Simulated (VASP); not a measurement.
# LuAs: energy along a vibration (SMASS = -2)

LuAs, R3m (no. 160), 2 atoms in the cell. R2SCAN, energy along a line of displacements; PAW potentials Lu, As (PBE set).

Space group without the displacement: Fm-3m (no. 225); Mode: optical mode at Gamma along [111]; Step along the mode (Å): 0.02.

## Input

INCAR:
```
SYSTEM = LuAs
  ALGO = Normal
  EDIFF = 1E-7
  ENCUT = 390
  IBRION = 0
  ISMEAR = 0
  ISYM = 0
  IWAVPR = 11
  KPAR = 2
  LASPH = .True.
  LCHARG = .False.
  LMIXTAU = .True.
  LREAL = .False.
  LWAVE = .False.
  METAGGA = R2SCAN
  NELMIN = 4
  NSW = 9
  POTIM = 1
  PREC = Accurate
  SIGMA = 0.03
  SMASS = -2
```

KPOINTS:
```
Automatic mesh
0
Gamma
  7 7 7
  0 0 0
```

POSCAR:
```
LuAs
1.0
    0.0000000000      2.8381907470      2.8381907470
    2.8381907470      0.0000000000      2.8381907470
    2.8381907470      2.8381907470      0.0000000000
Lu As
1 1
Direct
    0.4975603995      0.4975603995      0.4975603995
    0.0056972771      0.0056972771      0.0056972771

    0.0034620258   0.0034620258   0.0034620258
   -0.0080849796  -0.0080849796  -0.0080849796
```

Commands:
```
cat potpaw_PBE.64/Lu/POTCAR potpaw_PBE.64/As/POTCAR > POTCAR
mpirun -np 2 vasp_std > vasp.out
```

## Result

- Harmonic frequency (THz, negative if unstable): 5.04
- Force constant (eV/Å²): 5.46
- Cubic term (eV/Å³): 0.0
- Quartic term (eV/Å⁴): -6

Energy along the mode:

| Displacement (Å) | Energy (meV) |
|---|---|
| -0.080 | 17.238 |
| -0.060 | 9.754 |
| -0.040 | 4.366 |
| -0.020 | 1.100 |
| 0.000 | 0.000 |
| 0.020 | 1.099 |
| 0.040 | 4.366 |
| 0.060 | 9.754 |
| 0.080 | 17.239 |

OSZICAR:
```
N       E                     dE             d eps       ncg     rms          rms(c)
DAV:   1     0.653248575446E+02    0.65325E+02   -0.11414E+04  8136   0.424E+03
DAV:   2    -0.472457238239E+02   -0.11257E+03   -0.10922E+03  6811   0.410E+02
DAV:   3    -0.583876026172E+02   -0.11142E+02   -0.11020E+02 10276   0.835E+01
DAV:   4    -0.588308968820E+02   -0.44329E+00   -0.43912E+00  9829   0.131E+01
DAV:   5    -0.588442457731E+02   -0.13349E-01   -0.13341E-01  8954   0.216E+00    0.615E+00
DAV:   6    -0.558822467289E+02    0.29620E+01   -0.17688E+00  9698   0.434E+01    0.376E+00
DAV:   7    -0.562367792434E+02   -0.35453E+00   -0.90404E-01  8318   0.114E+01    0.137E+00
DAV:   8    -0.558976969504E+02    0.33908E+00   -0.56316E-01  7890   0.636E+00    0.555E-01
DAV:   9    -0.561196749134E+02   -0.22198E+00   -0.42997E-01  6885   0.486E+00    0.393E-01
DAV:  10    -0.561387347726E+02   -0.19060E-01   -0.68831E-02  6964   0.191E+00    0.132E-01
DAV:  11    -0.561280747098E+02    0.10660E-01   -0.56680E-02  8767   0.231E+00    0.236E-01
DAV:  12    -0.561402101785E+02   -0.12135E-01   -0.15330E-02  8563   0.975E-01    0.712E-02
[... left out ...]
DAV:   4    -0.561428336199E+02    0.28578E-04   -0.16068E-04  7187   0.981E-02    0.755E-03
DAV:   5    -0.561428322749E+02    0.13451E-05   -0.10623E-04  6917   0.860E-02    0.332E-03
DAV:   6    -0.561428649910E+02   -0.32716E-04   -0.38627E-05  6830   0.501E-02    0.226E-03
DAV:   7    -0.561428658806E+02   -0.88961E-06   -0.44117E-06  8345   0.172E-02    0.155E-03
DAV:   8    -0.561428662144E+02   -0.33378E-06   -0.41845E-07  8469   0.568E-03    0.737E-04
DAV:   9    -0.561428664878E+02   -0.27342E-06   -0.67972E-07  6959   0.696E-03    0.258E-04
DAV:  10    -0.561428666496E+02   -0.16180E-06   -0.70490E-08  4870   0.301E-03    0.166E-04
DAV:  11    -0.561428666426E+02    0.70731E-08   -0.10281E-08  3874   0.102E-03
      9 T=  8412. E= -.55055472E+02 F= -.56142867E+02 E0= -.56142719E+02  EK= 0.10874E+01 SP= 0.00E+00 SK= 0.00E+00
```

VASP 6.6.1 took 1674 s on 2 cores (Intel Xeon Platinum 8259CL @ 2.50GHz (Skylake/Cascade Lake)), a shared host.
